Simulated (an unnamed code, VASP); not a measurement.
**RuSe2 in two plane-wave programs**

One calculation is typed for both programs; each brings its own data sets and cutoff. How far apart do they land? The cell is taken from a series of VASP runs on this material, whose earlier steps may have relaxed, scaled or displaced it; both programs get it as it stands.

Method: plane waves, with VASP 6.6.1 beside it; single point at PBEsol, band structure at PBEsol, spin-orbit coupling and band structure at PBEsol, in the unnamed code.

## (1) Set-up

It takes space group Pa-3 (No. 205, cubic). The conventional cell has a = 5.934 Å, b = 5.934 Å, c = 5.934 Å, α = 90.00°, β = 90.00°, γ = 90.00°. Nearest to Ru lie 6 Se at 2.47 Å. Nearest to Se lie 3 Ru at 2.47 Å and 1 Se at 2.49 Å. Farther neighbours and most contacts between anions are not listed.

As a file:

```xyz
12
Lattice="5.9336 0.0000 0.0000 0.0000 5.9336 0.0000 0.0000 0.0000 5.9336" Properties=species:S:1:pos:R:3 pbc="T T T"
Ru    0.0000    0.0000    0.0000
Ru    2.9668    0.0000    2.9668
Ru    2.9668    2.9668    0.0000
Ru    0.0000    2.9668    2.9668
Se    2.2470    2.2470    2.2470
Se    0.7198    3.6866    5.2138
Se    5.2138    0.7198    3.6866
Se    3.6866    5.2138    0.7198
Se    3.6866    3.6866    3.6866
Se    5.2138    2.2470    0.7198
Se    0.7198    5.2138    2.2470
Se    2.2470    0.7198    5.2138
```

## (2) VASP: single point, PBEsol

With cell and atoms fixed, the geometry can't cause a difference; cores, projectors, grids and the points listed under the comparison can.

Lines of VASP's logs that name or quote its potential files are left out.

INCAR

```
SYSTEM = RuSe2
PREC = Accurate
ENCUT = 400
EDIFF = 1E-08
NELM = 100
ISMEAR = 0
SIGMA = 0.02
LREAL = .FALSE.
ALGO = Normal
GGA = PS
NBANDS = 64
LORBIT = 11
LWAVE = .FALSE.
LCHARG = .FALSE.
KPAR = 8
```

POSCAR

```
RuSe2
1.0
    5.9336000000      0.0000000000      0.0000000000
    0.0000000000      5.9336000000      0.0000000000
    0.0000000000      0.0000000000      5.9336000000
Ru Se
4 8
Direct
    0.0000000000      0.0000000000      0.0000000000
    0.5000000000      0.0000000000      0.5000000000
    0.5000000000      0.5000000000      0.0000000000
    0.0000000000      0.5000000000      0.5000000000
    0.3786884965      0.3786884965      0.3786884965
    0.1213115035      0.6213115035      0.8786884965
    0.8786884965      0.1213115035      0.6213115035
    0.6213115035      0.8786884965      0.1213115035
    0.6213115035      0.6213115035      0.6213115035
    0.8786884965      0.3786884965      0.1213115035
    0.1213115035      0.8786884965      0.3786884965
    0.3786884965      0.1213115035      0.8786884965
```

KPOINTS

```
Automatic mesh
0
Gamma
6 6 6
0 0 0
```

KPOINTS_OPT

```
points round the band edges
26
Reciprocal
  0.0000000000   0.4130434800   0.0000000000 1
  0.0000000000   0.0000000000   0.0000000000 1
 -0.0075548942   0.4130434800   0.0000000000 1
  0.0075548942   0.4130434800   0.0000000000 1
  0.0000000000   0.4054885858   0.0000000000 1
  0.0000000000   0.4205983742   0.0000000000 1
  0.0000000000   0.4130434800  -0.0075548942 1
  0.0000000000   0.4130434800   0.0075548942 1
 -0.0283308531   0.4130434800   0.0000000000 1
  0.0283308531   0.4130434800   0.0000000000 1
  0.0000000000   0.3847126269   0.0000000000 1
  0.0000000000   0.4413743331   0.0000000000 1
  0.0000000000   0.4130434800  -0.0283308531 1
  0.0000000000   0.4130434800   0.0283308531 1
 -0.0075548942   0.0000000000   0.0000000000 1
  0.0075548942   0.0000000000   0.0000000000 1
  0.0000000000  -0.0075548942   0.0000000000 1
  0.0000000000   0.0075548942   0.0000000000 1
  0.0000000000   0.0000000000  -0.0075548942 1
  0.0000000000   0.0000000000   0.0075548942 1
 -0.0283308531   0.0000000000   0.0000000000 1
  0.0283308531   0.0000000000   0.0000000000 1
  0.0000000000  -0.0283308531   0.0000000000 1
  0.0000000000   0.0283308531   0.0000000000 1
  0.0000000000   0.0000000000  -0.0283308531 1
  0.0000000000   0.0000000000   0.0283308531 1
```

Potentials, in the order of the species: Ru_pv and Se (PBE family, release 64).

The run is started by

```bash
$ mpirun -np 8 vasp_std
```

Numbers of over 12 decimals in the logs are rounded to 6 here.

The log of the run:

```text
[banner, memory and clock lines left out]
running    8 mpi-ranks, on    1 nodes
 distrk:  each k-point on    1 cores,    8 groups
 distr:  one band on    1 cores,    1 groups

 POSCAR found type information on POSCAR RuSe
 POSCAR found :  2 types and      12 ions
|                                                                             |
|           W    W    AA    RRRRR   N    N  II  N    N   GGGG   !!!           |
|           W    W   A  A   R    R  NN   N  II  NN   N  G    G  !!!           |
|           W    W  A    A  R    R  N N  N  II  N N  N  G       !!!           |
|           W WW W  AAAAAA  RRRRR   N  N N  II  N  N N  G  GGG   !            |
|           WW  WW  A    A  R   R   N   NN  II  N   NN  G    G                |
|           W    W  A    A  R    R  N    N  II  N    N   GGGG   !!!           |
|                                                                             |
|     For optimal performance we recommend to set                             |
|       NCORE = 2 up to number-of-cores-per-socket                            |
|     NCORE specifies how many cores store one orbital (NPAR=cpu/NCORE).      |
|     This setting can greatly improve the performance of VASP for DFT.       |
|     The default, NCORE=1 might be grossly inefficient on modern             |
|     multi-core architectures or massively parallel machines. Do your        |
|     Unfortunately you need to use the default for GW and RPA                |
|     calculations (for HF NCORE is supported but not extensively tested      |
|     yet).                                                                   |
|                                                                             |

|                                                                             |
|               ----> ADVICE to this user running VASP <----                  |
|                                                                             |
|     You enforced a specific xc type in the INCAR file but a different       |
|     [... a line on the potential file left out ...]
|     I HOPE YOU KNOW WHAT YOU ARE DOING!                                     |
|                                                                             |

 LDA part: xc-table for (Slater+PW92), standard interpolation
 POSCAR, INCAR and KPOINTS ok, starting setup
 FFT: planning ... GRIDC
 FFT: planning ... GRID_SOFT
 FFT: planning ... GRID
 WAVECAR not read
 entering main loop
       N       E                     dE             d eps       ncg     rms          rms(c)
DAV:   1     0.807509006552E+03    0.80751E+03   -0.48137E+04  3568   0.126E+03
DAV:   2    -0.191176477473E+02   -0.82663E+03   -0.79897E+03  3496   0.353E+02
DAV:   3    -0.773459488598E+02   -0.58228E+02   -0.56490E+02  3688   0.832E+01
DAV:   4    -0.789477300396E+02   -0.16018E+01   -0.15940E+01  3392   0.135E+01
DAV:   5    -0.789753540567E+02   -0.27624E-01   -0.27618E-01  3960   0.176E+00    0.264E+01
DAV:   6    -0.779155997070E+02    0.10598E+01   -0.63765E+00  3216   0.139E+01    0.102E+01
DAV:   7    -0.775761171154E+02    0.33948E+00   -0.30453E+00  3216   0.991E+00    0.919E+00
DAV:   8    -0.772883799319E+02    0.28774E+00   -0.97264E-01  3160   0.563E+00    0.612E-01
DAV:   9    -0.772890480037E+02   -0.66807E-03   -0.46312E-02  3448   0.760E-01    0.358E-01
DAV:  10    -0.772883286771E+02    0.71933E-03   -0.63724E-03  3256   0.413E-01    0.995E-02
DAV:  11    -0.772882921808E+02    0.36496E-04   -0.49800E-04  3320   0.120E-01    0.358E-02
DAV:  12    -0.772882900569E+02    0.21240E-05   -0.52625E-05  3288   0.361E-02    0.118E-02
DAV:  13    -0.772882891554E+02    0.90151E-06   -0.79299E-06  3472   0.119E-02    0.580E-03
DAV:  14    -0.772882888575E+02    0.29785E-06   -0.91615E-07  3408   0.455E-03    0.164E-03
DAV:  15    -0.772882887740E+02    0.83568E-07   -0.13057E-07  3264   0.119E-03    0.575E-04
DAV:  16    -0.772882888105E+02   -0.36525E-07   -0.85751E-09  1536   0.362E-04    0.253E-04
DAV:  17    -0.772882888312E+02   -0.20751E-07   -0.46820E-09  1536   0.227E-04    0.113E-04
DAV:  18    -0.772882888292E+02    0.20609E-08   -0.80011E-10  1536   0.107E-04
   1 F= -.77288289E+02 E0= -.77288289E+02  d E =-.366985E-11
 Start KPOINTS_OPT (optional k-point list driver)
k-point batch [1-24\26]
       N       E                     dE             ncg
DAV:   1     0.549904065194E+04   -0.15436E+05     3608
DAV:   2    -0.143701775989E+05   -0.19869E+05     3576
DAV:   3    -0.156254814346E+05   -0.12553E+04     3640
DAV:   4    -0.156564375121E+05   -0.30956E+02     3440
DAV:   5    -0.156571607622E+05   -0.72325E+00     4288
DAV:   6    -0.156571694902E+05   -0.87279E-02     3552
DAV:   7    -0.156571698314E+05   -0.34128E-03     4360
DAV:   8    -0.156571698348E+05   -0.33816E-05     3480
DAV:   9    -0.156571698349E+05   -0.11728E-06     2632
DAV:  10    -0.156571698349E+05   -0.58208E-08     2192
k-point batch [25-26\26]
       N       E                     dE             ncg
DAV:   1     0.190655085327E+05   -0.37899E+02      296
DAV:   2     0.174181143605E+05   -0.16474E+04      288
DAV:   3     0.173253968052E+05   -0.92718E+02      296
DAV:   4     0.173234911981E+05   -0.19056E+01      272
DAV:   5     0.173234341488E+05   -0.57049E-01      368
DAV:   6     0.173234333949E+05   -0.75391E-03      288
DAV:   7     0.173234333838E+05   -0.11090E-04      368
DAV:   8     0.173234333836E+05   -0.16409E-06      288
DAV:   9     0.173234333836E+05   -0.40309E-08      216
```

From OUTCAR (step 2):

```text
ion  position               nearest neighbor table
   1  0.000  0.000  0.000-   6 2.47   7 2.47   8 2.47  10 2.47  11 2.47  12 2.47
   2  0.500  0.000  0.500-   5 2.47   7 2.47   8 2.47   9 2.47  11 2.47  12 2.47
   3  0.500  0.500  0.000-   5 2.47   6 2.47   8 2.47   9 2.47  10 2.47  12 2.47
   4  0.000  0.500  0.500-   5 2.47   6 2.47   7 2.47   9 2.47  10 2.47  11 2.47
   5  0.379  0.379  0.379-   2 2.47   3 2.47   4 2.47   9 2.49
   6  0.121  0.621  0.879-   1 2.47   3 2.47   4 2.47  10 2.49
   7  0.879  0.121  0.621-   1 2.47   2 2.47   4 2.47  11 2.49
   8  0.621  0.879  0.121-   1 2.47   2 2.47   3 2.47  12 2.49
   9  0.621  0.621  0.621-   2 2.47   3 2.47   4 2.47   5 2.49
  10  0.879  0.379  0.121-   1 2.47   3 2.47   4 2.47   6 2.49
  11  0.121  0.879  0.379-   1 2.47   2 2.47   4 2.47   7 2.49
  12  0.379  0.121  0.879-   1 2.47   2 2.47   3 2.47   8 2.49

  LATTYP: Found a simple cubic cell.
 ALAT       =     5.9336000000

 Subroutine GETGRP returns: Found 24 space group operations
 (whereof  6 operations were pure point group operations)

The static configuration has the point symmetry S_6 .
 The point group associated with its full space group is T_h .

 Found     24 irreducible k-points:

   k-points           NKPTS =     24   k-points in BZ     NKDIM =     24   number of bands    NBANDS=     64

   dimension x,y,z NGX =    40 NGY =   40 NGZ =   40
   dimension x,y,z NGXF=    80 NGYF=   80 NGZF=   80

   ENCUT  =  400.0 eV  29.40 Ry    5.42 a.u.   9.68  9.68  9.68*2*pi/ulx,y,z

   NELECT =     104.0000    total number of electrons

 k-points in reciprocal lattice and weights: Automatic mesh
   0.00000000  0.00000000  0.00000000       0.005
   0.16666667  0.00000000  0.00000000       0.028
   0.33333333  0.00000000  0.00000000       0.028
   0.50000000  0.00000000  0.00000000       0.014
   0.16666667  0.16666667  0.00000000       0.056
   0.33333333  0.16666667  0.00000000       0.056
  -0.16666667  0.33333333  0.00000000       0.056
   0.50000000  0.16666667  0.00000000       0.028
  -0.16666667  0.50000000  0.00000000       0.028
[...]
0.50000000  0.50000000  0.33333333       0.028
   0.50000000  0.50000000  0.50000000       0.005

 average (electrostatic) potential at core
       1 -71.4514       2 -71.4514       3 -71.4514       4 -71.4514       5 -51.3845
       6 -51.3845       7 -51.3845       8 -51.3845       9 -51.3845      10 -51.3845
      11 -51.3845      12 -51.3845

 E-fermi :   7.2647

 k-point     1 :       0.0000    0.0000    0.0000
  band No.  band energies     occupation
    ...
     48       6.4572      2.00000
     49       6.8030      2.00000
     50       6.8030      2.00000
     51       6.8030      2.00000
     52       6.8065      2.00000
     53       7.3458      0.00000
     54       9.0316      0.00000
     55       9.0316      0.00000
     56       9.0316      0.00000
     57       9.5705      0.00000
    ...

 k-point     2 :       0.1667    0.0000    0.0000
  band No.  band energies     occupation
    ...
     48       6.4877      2.00000
     49       6.7165      2.00000
     50       6.8062      2.00000
     51       6.8826      2.00000
     52       6.9191      2.00000
     53       7.6996      0.00000
     54       8.9095      0.00000
     55       9.0176      0.00000
     56       9.0896      0.00000
     57       9.3737      0.00000
    ...

 k-point     3 :       0.3333    0.0000    0.0000
  band No.  band energies     occupation
    ...
     48       6.6314      2.00000
     49       6.6981      2.00000
     50       6.9435      2.00000
     51       7.0245      2.00000
     52       7.1575      2.00000
     53       8.3780      0.00000
     54       8.7350      0.00000
     55       9.2046      0.00000
     56       9.2351      0.00000
     57       9.3836      0.00000
    ...

  Total       -1.7781113     -1.7781113     -1.7781113      0.0000000      0.0000000     -0.0000000
  in kB      -13.6368707    -13.6368707    -13.6368707      0.0000000      0.0000000     -0.0000000
  external PRESSURE =     -13.6368707 kB  Pullay stress =       0.0000000 kB

  energy-cutoff  :      400.00
  volume of cell :      208.91
      direct lattice vectors                 reciprocal lattice vectors
     5.933600000  0.000000000  0.000000000     0.168531751  0.000000000  0.000000000
     0.000000000  5.933600000  0.000000000     0.000000000  0.168531751  0.000000000
     0.000000000  0.000000000  5.933600000     0.000000000  0.000000000  0.168531751

 POSITION                                       TOTAL-FORCE (eV/Angst)
 -----------------------------------------------------------------------------------
      0.00000      0.00000      0.00000        -0.000000      0.000000      0.000000
      2.96680      0.00000      2.96680        -0.000000      0.000000      0.000000
      2.96680      2.96680      0.00000        -0.000000      0.000000      0.000000
      0.00000      2.96680      2.96680        -0.000000      0.000000      0.000000
      2.24699      2.24699      2.24699        -0.000575     -0.000575     -0.000575
      0.71981      3.68661      5.21379         0.000575      0.000575     -0.000575
      5.21379      0.71981      3.68661        -0.000575      0.000575      0.000575
      3.68661      5.21379      0.71981         0.000575     -0.000575      0.000575
      3.68661      3.68661      3.68661         0.000575      0.000575      0.000575
      5.21379      2.24699      0.71981        -0.000575     -0.000575      0.000575
      0.71981      5.21379      2.24699         0.000575     -0.000575     -0.000575
      2.24699      0.71981      5.21379        -0.000575      0.000575     -0.000575
 -----------------------------------------------------------------------------------
    total drift:                                0.000000      0.000000     -0.000000

  FREE ENERGIE OF THE ION-ELECTRON SYSTEM (eV)
  ---------------------------------------------------
  free  energy   TOTEN  =       -77.2882888292 eV

  energy  without entropy=      -77.2882888292  energy(sigma->0) =      -77.28828883

 total charge
# of ion       s       p       d       tot
------------------------------------------
    1        0.315   6.278   6.140  12.732
    2        0.315   6.278   6.140  12.732
    3        0.315   6.278   6.140  12.732
    4        0.315   6.278   6.140  12.732
    5        1.462   2.263   0.104   3.829
    6        1.462   2.263   0.104   3.829
    7        1.462   2.263   0.104   3.829
    8        1.462   2.263   0.104   3.829
    9        1.462   2.263   0.104   3.829
   10        1.462   2.263   0.104   3.829
   11        1.462   2.263   0.104   3.829
   12        1.462   2.263   0.104   3.829
--------------------------------------------------
tot         12.956  43.215  25.391  81.563

[... 3 further parts left out ...]
```

This run has no spin polarisation, so a moment on Ru, if there is one, isn't seen. LASPH is off, so gradient terms of the non-spherical density inside the spheres are left out; for open d or f shells this can shift gaps and moments.

(Part 1 of 3 ends here.)

[Lines on the potential files, build, host, timing and source positions are cut from VASP's logs without a mark.]

[Logs are printed without paths, hosts, clocks, repeated set-up lines and the standing remarks that a program may print on its own settings, such as how far it seeks lower states.]

[Hosts, paths, dates, database ids (printed as entryN), source tags and the programs' standing remarks are cut or masked in the printed files.]
